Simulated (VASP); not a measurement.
MgCu2: relaxation of cell and atoms with PBEsol

The system is MgCu2.

```
Mg Cu
1.0
     0.00000    3.47288    3.47288
     3.47288    0.00000    3.47288
     3.47288    3.47288    0.00000
Mg Cu
2 4
Direct
  0.00000 0.00000 0.00000
  0.25000 0.25000 0.25000
  0.62500 0.62500 0.62500
  0.12500 0.62500 0.62500
  0.62500 0.62500 0.12500
  0.62500 0.12500 0.62500
```

```
Program                : VASP 6.6.1
Task                   : relaxation of cell and atoms
Functional             : PBEsol
Potentials or basis    : VASP PAW PBE potentials, release 64 (Mg, Cu)
Cutoff                 : 600 eV
k mesh                 : 10 × 10 × 10
Occupations            : methfessel-paxton, width 0.1 eV
Spin                   : no spin polarisation
Further INCAR settings : ALGO = Normal; EDIFF = 1e-07; IBRION = 2; EDIFFG = -0.005; NSW = 90; ISIF = 3
```

```
Relaxed volume                         : 13.95 Å³/atom
Relaxed cell                           : a = 4.910 Å, b = 4.910 Å, c = 4.910 Å, α = 60.00°, β = 60.00°, γ = 60.00°
Space group after relaxing (to 0.05 Å) : Fd-3m (No. 227)
Energy gained by relaxing              : 0.0 meV/atom
Ionic steps                            : 2
Pressure after relaxing                : 0.0 GPa
Band gap on the k mesh                 : none (metal or under the smearing width)
```

Final structure:
```xyz
6
Lattice="0.0000 3.4717 3.4717 3.4717 0.0000 3.4717 3.4717 3.4717 0.0000" Properties=species:S:1:pos:R:3 pbc="T T T"
Mg    0.0000    3.4717    3.4717
Mg    1.7359    1.7359    1.7359
Cu    4.3397    4.3397    4.3397
Cu    4.3397    2.6038    2.6038
Cu    2.6038    2.6038    4.3397
Cu    2.6038    4.3397    2.6038
```

Levels at points of the mesh, in eV from the Fermi level:
```csv
k point,band 21,band 22,band 23,band 24,band 25,band 26,band 27,band 28
"(0.00, 0.00, 0.00)",-1.55,-0.10,0.07,0.07,0.07,2.89,2.89,2.99
"(0.50, 0.00, 0.00)",-2.28,-1.55,-0.03,0.39,0.39,1.59,1.59,3.21
"(0.50, 0.50, 0.00)",-2.30,-2.30,-0.66,-0.66,-0.45,-0.45,7.01,7.01
```

It took 100 s on 2 MPI ranks on Intel(R) Xeon(R) Platinum 8259CL CPU @ 2.50GHz (Skylake/Cascade Lake), with other jobs on the host, peak memory 0.31 GiB a rank.

Caveat: the PAW data sets were made with another functional, which shifts forces and pressure a little.
